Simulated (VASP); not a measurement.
# A point defect in a supercell of CeO2, part 2 of 2

Wanted: what a point defect costs in CeO2 and how the lattice relaxes round it. The start is a cell from a database of measured crystal structures.

VASP 6.6.1, plane waves and PAW; the level of theory is named at each step.

So far. Step 6 (Reference Ce): The run ended after 23 ionic steps, 0.400 eV below its first step, once forces and stress met EDIFFG = -0.02. Step 6 (Reference Ce): Energy at zero smearing: -6.62335 eV.

## 8. The defect cell, charge 1 (continued)

Step by step:

| step | energy less that of the first step (eV) | largest force (eV/Å) |
| --- | --- | --- |
| 1 | 0.0000 | 16.5465 |
| 2 | 3.9281 | 27.7560 |
| 3 | -8.1117 | 2.4856 |

The atoms that moved most (Å):

| atom | dx | dy | dz | length |
| --- | --- | --- | --- | --- |
| Ce4 | 0.182 | -0.181 | -0.181 | 0.314 |
| Ce7 | -0.159 | -0.163 | 0.172 | 0.286 |
| Ce6 | -0.156 | 0.168 | -0.152 | 0.275 |
| Ce8 | 0.153 | 0.165 | 0.152 | 0.272 |
| La9 | -0.017 | 0.029 | 0.007 | 0.034 |
| O21 | 0.025 | 0.011 | -0.015 | 0.031 |
| O20 | -0.030 | 0.005 | 0.003 | 0.030 |
| O22 | 0.001 | -0.030 | 0.000 | 0.030 |

The relaxed structure:

```xyz
24
Lattice="0.0000 5.4616 5.4616 5.4616 0.0000 5.4616 5.4616 5.4616 0.0000" Properties=species:S:1:pos:R:3 pbc="T T T"
Ce    0.0099    0.0105    0.0132
Ce    2.7224    2.7151    0.0066
Ce    2.7184    0.0091    2.7199
Ce    5.6054    2.5310    2.5515
Ce    0.0076    2.7159    2.7249
Ce    8.0145    5.6130    8.0312
Ce    2.5837    2.5993    5.6299
Ce    5.6552    5.6068    5.6246
La    4.1067    4.1277    4.0813
O     6.8260    6.8254    4.0823
O     6.8298    4.0836    6.8301
O     9.5712    6.8236    6.8300
O     4.0814    6.8271    6.8254
O     6.8228    9.5724    6.8294
O     6.8239    6.8201    9.5697
O     9.5589    9.5593    9.5610
O     1.3646    1.3661    1.3645
O     4.0639    4.0976    1.4106
O     4.0670    1.4008    4.1073
O     6.8180    4.0657    4.0798
O     1.3775    4.0720    4.1336
O     4.0828    6.8071    4.0887
O     4.1379    4.1284    6.8218
O     6.8301    6.8239    6.8286
```

The stop cut the electronic loop of the last step short, so that step is set aside; the step before it may be unsound too where the loop had begun to diverge.

The run met its time limit with a largest force of 2.49 eV/Å at its last finished step, so it is continued.

## 9. Going on with the relaxation

The relaxation goes on from where it stopped.

This cell carries charge +1, set by NELECT and balanced by a uniform background.

Contents of INCAR:

```
SYSTEM = LaCe8O15
PREC = Normal
ENCUT = 400
EDIFF = 1E-05
NELM = 120
ISMEAR = 0
SIGMA = 0.05
LREAL = Auto
ALGO = Fast
GGA = PS
NELECT = 196
NBANDS = 139
ISPIN = 2
MAGMOM = 1 1 1 1 1 1 1 1 0.6 0 0 0 0 0 0 0 0 0 0 0 0 0 0 0
LDAU = .TRUE.
LDAUTYPE = 2
LDAUL = 3 -1 -1
LDAUU = 8 0 0
LDAUJ = 0 0 0
LDAUPRINT = 1
LASPH = .TRUE.
LMAXMIX = 6
AMIX = 0.2
BMIX = 1E-04
AMIX_MAG = 0.8
BMIX_MAG = 1E-04
LORBIT = 11
LWAVE = True
LCHARG = .FALSE.
NCORE = 4
IBRION = 2
NSW = 50
ISIF = 2
EDIFFG = -0.03
POTIM = 0.25
MAXMIX = 40
ISYM = 0
```

Contents of POSCAR:

```
LaCe8O15
1.0
    0.0000000000      5.4616032126      5.4616032126
    5.4616032126      0.0000000000      5.4616032126
    5.4616032126      5.4616032126      0.0000000000
Ce La O
8 1 15
Direct
    0.0012595436      0.0011618079      0.0006576851
    0.9999362604      0.0012750249      0.4971796675
    0.0009735876      0.4970283201      0.0007015052
    0.9521284355      0.5150367400      0.5112952244
    0.4974054336      0.0015137130      0.9998725174
    0.5153891077      0.9550990439      0.5123351102
    0.5168313010      0.5139755062      0.9590988212
    0.5104866686      0.5193551739      0.5160990730
    0.3755579648      0.3717167139      0.3802020308
    0.3736749444      0.3737792145      0.8760376570
    0.3738802275      0.8766915197      0.3738133960
    0.3737431804      0.8768036140      0.8756396072
    0.8762227310      0.3734865771      0.3738036874
    0.8769400428      0.3735041954      0.8757332594
    0.8757391891      0.8764397647      0.3729985691
    0.8753338152      0.8752543557      0.8749409353
    0.1250592622      0.1247826276      0.1250704459
    0.1322240130      0.1260505859      0.6180396340
    0.1319248846      0.6200995174      0.1245595656
    0.1215284807      0.6254639385      0.6228902670
    0.6250999203      0.1317531400      0.1204641166
    0.6237216792      0.1249102274      0.6226333843
    0.6236516189      0.6253899534      0.1322374040
    0.6245801279      0.6257119550      0.6248554962
```

Contents of KPOINTS:

```
Automatic mesh
0
Gamma
2 2 2
0 0 0
```

The projector-augmented-wave data sets are Ce, La and O (PBE family, release 64).

On the command line:

```bash
mpirun -np 4 vasp_std
```

Run time: 50 min. Hardware: 4 MPI ranks of AMD EPYC 9R14 (Zen 4), shared host; peak memory 0.89 GiB.

The run was stopped at its time limit, so it gives no result of its own.

## 10. Relaxing the defect, charge 2

This cell carries charge +2, set by NELECT and balanced by a uniform background.

INCAR, as its differences from that of step 9:

```diff
@@ -10,4 +10,4 @@
 GGA = PS
-NELECT = 196
-NBANDS = 139
+NELECT = 195
+NBANDS = 138
 ISPIN = 2
@@ -34,3 +34,3 @@
 EDIFFG = -0.03
-POTIM = 0.25
+POTIM = 0.4
 MAXMIX = 40
```

Contents of POSCAR:

```
LaCe8O15
1.0
    0.0000000000      5.4616032126      5.4616032126
    5.4616032126      0.0000000000      5.4616032126
    5.4616032126      5.4616032126      0.0000000000
Ce La O
8 1 15
Direct
    0.0000000000      0.0000000000      0.0000000000
    0.0000000000      0.0000000000      0.5000000000
    0.0000000000      0.5000000000      0.0000000000
    0.0018771200      0.4983498800      0.4946993000
    0.5000000000      0.0000000000      0.0000000000
    0.4996476500      0.9986149400      0.4973627900
    0.5013796700      0.4979143000      0.0043467400
    0.4953855600      0.5065452400      0.5009605900
    0.3707348900      0.3751811500      0.3797815100
    0.3750000000      0.3750000000      0.8750000000
    0.3750000000      0.8750000000      0.3750000000
    0.3750000000      0.8750000000      0.8750000000
    0.8750000000      0.3750000000      0.3750000000
    0.8750000000      0.3750000000      0.8750000000
    0.8750000000      0.8750000000      0.3750000000
    0.8750000000      0.8750000000      0.8750000000
    0.1250000000      0.1250000000      0.1250000000
    0.1301093200      0.1234966200      0.6198662100
    0.1308041900      0.6215570000      0.1213661700
    0.1180189100      0.6283464300      0.6254768600
    0.6277629300      0.1317912300      0.1158114800
    0.6265553300      0.1220243500      0.6252516600
    0.6260168500      0.6274620900      0.1312357500
    0.6250000000      0.6250000000      0.6250000000
```

KPOINTS is that of step 9.

On the command line:

```bash
mpirun -np 4 vasp_std
```

It took 50 min on 4 MPI ranks; peak memory 0.89 GiB.

The run was stopped at its time limit, so it gives no result of its own.

## 11. Summary of results

| Quantity | Value |
| --- | --- |
| result | none |

In words: The session ends without its result: «relax the defect» met its time limit; «relax the defect» at charge +1 met its time limit; «relax the defect» at charge +2 met its time limit.

[Lines on the potential files, build, host, timing and source positions are cut from VASP's logs without a mark.]

[Logs are printed without paths, hosts, clocks, repeated set-up lines and the standing remarks that a program may print on its own settings, such as how far it seeks lower states.]

[Hosts, paths, dates, database ids (printed as entryN), source tags and the programs' standing remarks are cut or masked in the printed files.]

[In band tables of VASP the shares of atoms and orbitals are scaled to a sum of 1 inside the atoms' spheres.]

[Runs that stopped without an error message from VASP are left out.]
